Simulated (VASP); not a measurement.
# Hf8H3CO16F in VASP: single point with PBE+D3(BJ)

Aim: the single point of Hf8H3CO16F with PBE+D3(BJ).

All numbers are computed with VASP 6.6.1; they aren't measurements. Logs are shortened: lines on timing, memory, paths and dates and some standing lists are left out, and cuts for length are marked.

### Step 1. The cell of the first run

The cell holds a slab with vacuum, 29 atoms: a = 7.174 Å, b = 5.073 Å, c = 25.132 Å, α = 90.00°, β = 90.00°, γ = 90.00°.

### Step 2. Single point, PBE+D3(BJ)

File INCAR:

```
ALGO = Normal
DIPOL = 0.5 0.5 0.461
EDIFF = 1E-6
ENCUT = 520
GGA = PE
IDIPOL = 3
ISIF = 2
ISMEAR = 0
IVDW = 12
LASPH = True
LCHARG = False
LDIPOL = True
LREAL = Auto
LWAVE = False
NBANDS = 115
NELM = 80
PREC = Accurate
SIGMA = 0.05
```

File KPOINTS:

```
k-points
0
Gamma
  2 3 1
```

File POSCAR:

```
Hf8H3CO16F
1.0
    7.1741418983      0.0000000000      0.0000000000
    0.0000000000      5.0728843854      0.0000000000
    0.0000000000      0.0000000000     25.1319064237
Hf O C F H
8 16 1 1 3
Direct
    0.2500000000      0.5000000000      0.3183204595
    0.7500000000      0.5000000000      0.3183204595
    0.5000000000      0.0000000000      0.3896853390
    0.0000000000      0.0000000000      0.3896853390
    0.7506430457      0.5014262016      0.4684938573
    0.2495078680      0.5015396937      0.4684572467
    0.0002389798      0.0041175917      0.5265233100
    0.5001993965     -0.0005476520      0.5244885205
    0.5000000000      0.7500000000      0.3183204595
    0.0000000000      0.7500000000      0.3183204595
    0.5000000000      0.2500000000      0.3183204595
    0.0000000000      0.2500000000      0.3183204595
    0.7500000000      0.2500000000      0.3896853390
    0.2500000000      0.2500000000      0.3896853390
    0.7500000000      0.7500000000      0.3896853390
    0.2500000000      0.7500000000      0.3896853390
    0.0000558729      0.7515309210      0.4632461962
    0.5001108353      0.7496414324      0.4613327742
    0.0001023625      0.2559992250      0.4626430232
    0.5000870278      0.2546084172      0.4624369176
    0.2490947719      0.2429137029      0.5356241180
    0.7511514176      0.2430898684      0.5356305034
    0.2553441955      0.7591581002      0.5343829807
    0.7448174649      0.7591792731      0.5344370622
    0.9990126273      0.6309484644      0.6300793551
    0.9978517780      0.9122600479      0.6190012918
    0.9985268123      0.6139771074      0.6734783366
    0.8732424882      0.5501961795      0.6113804966
    1.1258792479      0.5524752750      0.6116037842
```

Potentials or basis: VASP PAW PBE potentials, release 64 (Hf_pv, O, C, F, H).

Started as:

```bash
cat potpaw_PBE.64/Hf_pv/POTCAR potpaw_PBE.64/O/POTCAR potpaw_PBE.64/C/POTCAR potpaw_PBE.64/F/POTCAR potpaw_PBE.64/H/POTCAR > POTCAR
mpirun -np 1 vasp_std > vasp.out
```

OUTCAR:

```text
EDIFF = 1E-6
   ENCUT = 520
   GGA = PE
   ISIF = 2
   ISMEAR = 0
   IVDW = 12
   LASPH = True
   LREAL = Auto
   NELM = 80
   PREC = Accurate
 IVDW          = 12

 ion  position               nearest neighbor table
   1  0.250  0.500  0.318-  14 2.20  16 2.20  11 2.20  12 2.20   9 2.20  10 2.20   3 3.59   4 3.59
                             3 3.59   4 3.59   2 3.59   2 3.59   6 3.77
   2  0.750  0.500  0.318-  13 2.20  15 2.20  11 2.20  12 2.20   9 2.20  10 2.20   3 3.59   4 3.59
                             3 3.59   4 3.59   1 3.59   1 3.59   5 3.77
   3  0.500  0.000  0.390-   9 2.20  11 2.20  13 2.20  14 2.20  15 2.20  16 2.20  18 2.20  20 2.24
                             8 3.39   2 3.59   1 3.59   1 3.59   2 3.59   4 3.59   4 3.59   6 3.68
   4  0.000  0.000  0.390-  10 2.20  12 2.20  13 2.20  14 2.20  15 2.20  16 2.20  17 2.24  19 2.25
                             7 3.44   2 3.59   1 3.59   1 3.59   2 3.59   3 3.59   3 3.59   6 3.68
   5  0.751  0.501  0.468-  24 2.11  22 2.14  19 2.19  20 2.20  17 2.20  18 2.20  15 2.35  13 2.36
                             8 3.40   8 3.42   7 3.42   7 3.44   6 3.58   6 3.60   4 3.68   3 3.68
   6  0.250  0.502  0.468-  23 2.11  21 2.14  19 2.19  20 2.20  17 2.20  18 2.20  16 2.35  14 2.36
                             8 3.41   7 3.42   8 3.42   7 3.44   5 3.58   5 3.60   4 3.68   3 3.68
   7  0.000  0.004  0.527-  17 2.04  19 2.05  21 2.17  22 2.17  23 2.22  24 2.22  26 2.37   6 3.42
                             5 3.42   4 3.44   6 3.44   5 3.44   8 3.59   8 3.59
   8  0.500  0.999  0.524-  20 2.03  18 2.03  24 2.15  23 2.15  22 2.20  21 2.20   3 3.39   5 3.40
                             6 3.41   5 3.42   6 3.42   7 3.59   7 3.59
   9  0.500  0.750  0.318-   3 2.20   2 2.20   1 2.20
  10  0.000  0.750  0.318-   4 2.20   2 2.20   1 2.20
  11  0.500  0.250  0.318-   3 2.20   2 2.20   1 2.20
  12  0.000  0.250  0.318-   4 2.20   2 2.20   1 2.20
  13  0.750  0.250  0.390-   2 2.20   3 2.20   4 2.20   5 2.36
  14  0.250  0.250  0.390-   1 2.20   3 2.20   4 2.20   6 2.36
  15  0.750  0.750  0.390-   2 2.20   3 2.20   4 2.20   5 2.35
  16  0.250  0.750  0.390-   1 2.20   3 2.20   4 2.20   6 2.35
  17  0.000  0.752  0.463-   7 2.04   6 2.20   5 2.20   4 2.24
  18  0.500  0.750  0.461-   8 2.03   5 2.20   6 2.20   3 2.20
  19  0.000  0.256  0.463-   7 2.05   6 2.19   5 2.19   4 2.25
  20  0.500  0.255  0.462-   8 2.03   5 2.20   6 2.20   3 2.24
  21  0.249  0.243  0.536-   6 2.14   7 2.17   8 2.20
  22  0.751  0.243  0.536-   5 2.14   7 2.17   8 2.20
  23  0.255  0.759  0.534-   6 2.11   8 2.15   7 2.22
  24  0.745  0.759  0.534-   5 2.11   8 2.15   7 2.22
  25  0.999  0.631  0.630-  27 1.09  29 1.10  28 1.10  26 1.45
  26  0.998  0.912  0.619-  25 1.45   7 2.37
  27  0.999  0.614  0.673-  25 1.09
  28  0.873  0.550  0.611-  25 1.10
  29  0.126  0.552  0.612-  25 1.10

  LATTYP: Found a simple orthorhombic cell.
 ALAT       =     5.0728843854
 B/A-ratio  =     1.4142135624
 C/A-ratio  =     4.9541650301

  Lattice vectors:

 A1 = (   0.0000000000,  -5.0728843854,   0.0000000000)
 A2 = (   7.1741418983,   0.0000000000,   0.0000000000)
 A3 = (   0.0000000000,   0.0000000000,  25.1319064237)

Analysis of symmetry for initial positions (statically):
[... 184 lines left out ...]
   LHFCALC =     F    Hartree Fock is set to
   AEXX    =    0.0000 exact exchange contribution
   IVDW    =    12    specifies the selected vdW correction
   LEPSILON=     F    determine dielectric tensor
   LRPA    =     F    only Hartree local field effects (RPA)
 non-spin polarized calculation
 Gauss-broadening in eV      SIGMA  =   0.05
  energy-cutoff  :      520.00
  volume of cell :      914.64
 maximum number of plane-waves:     24689
 NGX is ok and might be reduce to    54
   NGX = 27   NGY = 19   NGZ = 93

 dipolmoment           0.000000      0.000000      0.008977 electrons x Angstroem

 number of electron     189.9999970 magnetization

 dipolmoment           0.000000      0.000000     -0.078585 electrons x Angstroem

 Free energy of the ion-electron system (eV)
  ---------------------------------------------------
  ext. energy  EPLUGINS =         0.00000000
  ---------------------------------------------------
  free energy    TOTEN  =      -258.68031462 eV

  energy without entropy =     -258.68031462  energy(sigma->0) =     -258.68031462

 E-fermi :  -0.3847     XC(G=0):  -4.4057

 val. band max:       -0.7145946310   @ k =   0.0000   0.0000   0.0000
 cond. band min:       0.9381457942   @ k =   0.0000   0.0000   0.0000
 fundamental gap:      1.6527404252
 Fermi energy:        -0.3847249208

 k-point     1 :       0.0000    0.0000    0.0000
  band No.  band energies     occupation
      1     -32.3938      2.00000
      2     -32.3176      2.00000
      3     -32.2692      2.00000
      4     -32.2237      2.00000
      5     -32.2225      2.00000
      6     -32.0887      2.00000
[... 429 lines left out ...]
    106       2.7977      0.00000
    107       2.8011      0.00000
 [bands above 107 left out]

------------------------ aborting loop because EDIFF is reached ----------------------------------------

 vacuum level on the upper side and lower side of the slab       (xc-potential included)        -0.295         0.111

 Edisp (eV)   -4.19069

 E8    (eV) :    -1.8396

  FORCE on cell =-STRESS in cart. coord.  units (eV):
  Direction    XX          YY          ZZ          XY          YZ          ZX
  --------------------------------------------------------------------------------------
  -------------------------------------------------------------------------------------
  Total     -38.18265    -2.57697   -14.11967     0.00333    -0.12200     0.00058
  in kB     -66.88463    -4.51408   -24.73346     0.00583    -0.21371     0.00102
  external pressure =      -32.04 kB  Pullay stress =        0.00 kB

 VOLUME and BASIS-vectors are now :
 -----------------------------------------------------------------------------
  energy-cutoff  :      520.00
  volume of cell :      914.64
      direct lattice vectors                 reciprocal lattice vectors
     7.174141898  0.000000000  0.000000000     0.139389493  0.000000000  0.000000000
     0.000000000  5.072884385  0.000000000     0.000000000  0.197126511  0.000000000
     0.000000000  0.000000000 25.131906424     0.000000000  0.000000000  0.039790057

 POSITION                                       TOTAL-FORCE (eV/Angst)
 -----------------------------------------------------------------------------------
      1.79354      2.53644      8.00000         0.015515     -0.019776      4.755385
      5.38061      2.53644      8.00000        -0.015172     -0.018293      4.758683
      3.58707      0.00000      9.79354         0.004681      0.034218     -3.171201
      0.00000      0.00000      9.79354        -0.003915      0.051955     -2.996559
      5.38522      2.54368     11.77414         0.007710      0.009764      0.014159
      1.79000      2.54425     11.77322        -0.006967     -0.000191      0.013004
[... 21 lines left out ...]
      6.26477      2.79108     15.36516        -0.004053     -0.000591     -0.012146
      0.90308      2.80264     15.37077         0.008095     -0.004979     -0.009968
 -----------------------------------------------------------------------------------
    total drift:                                0.000343      0.004718      0.034010

  FREE ENERGIE OF THE ION-ELECTRON SYSTEM (eV)
  ---------------------------------------------------
  free  energy   TOTEN  =      -262.8709998053 eV

  energy  without entropy=     -262.8709998053  energy(sigma->0) =     -262.87099981

 vacuum level on the upper side and lower side of the slab         2.352         2.792
```

Wall time 22 min (1 thread of Intel Xeon Platinum 8375C at 2.90GHz (Ice Lake), shared host); peak memory 0.99 GiB.

Results:

```yaml
Free_energy: -262.8710 eV
Largest_force: 4.759 eV/Å
Band_gap_on_the_k_mesh: 1.65 eV
Dispersion_energy_per_atom: -0.145 eV
```

Forces on the atoms (eV/Å):
```
Hf   0.016 -0.020  4.755
Hf  -0.015 -0.018  4.759
Hf   0.005  0.034 -3.171
Hf  -0.004  0.052 -2.997
Hf   0.008  0.010  0.014
Hf  -0.007  0.000  0.013
Hf  -0.011  0.041 -0.133
Hf   0.000 -0.026 -0.191
O   -0.001 -1.000 -0.852
O    0.001 -0.997 -0.857
O    0.000  1.045 -0.910
O    0.001  1.011 -0.862
O    0.002  0.369  0.206
O    0.003  0.370  0.206
O    0.119 -0.416  0.203
O   -0.114 -0.418  0.208
O    0.000  0.010  0.037
O   -0.003  0.026  0.038
O   -0.001 -0.019  0.033
O   -0.001 -0.021  0.041
O   -0.017 -0.047 -0.114
O    0.013 -0.055 -0.119
O    0.027  0.037 -0.106
O   -0.036  0.035 -0.132
C   -0.004 -0.192  0.064
F    0.013  0.191 -0.119
H    0.003  0.003  0.010
H   -0.004 -0.001 -0.012
H    0.008 -0.005 -0.010
```

Caveat: the k points lie up to 0.44 Å⁻¹ apart; spin-orbit coupling is left out, which moves the levels of the heavy elements.
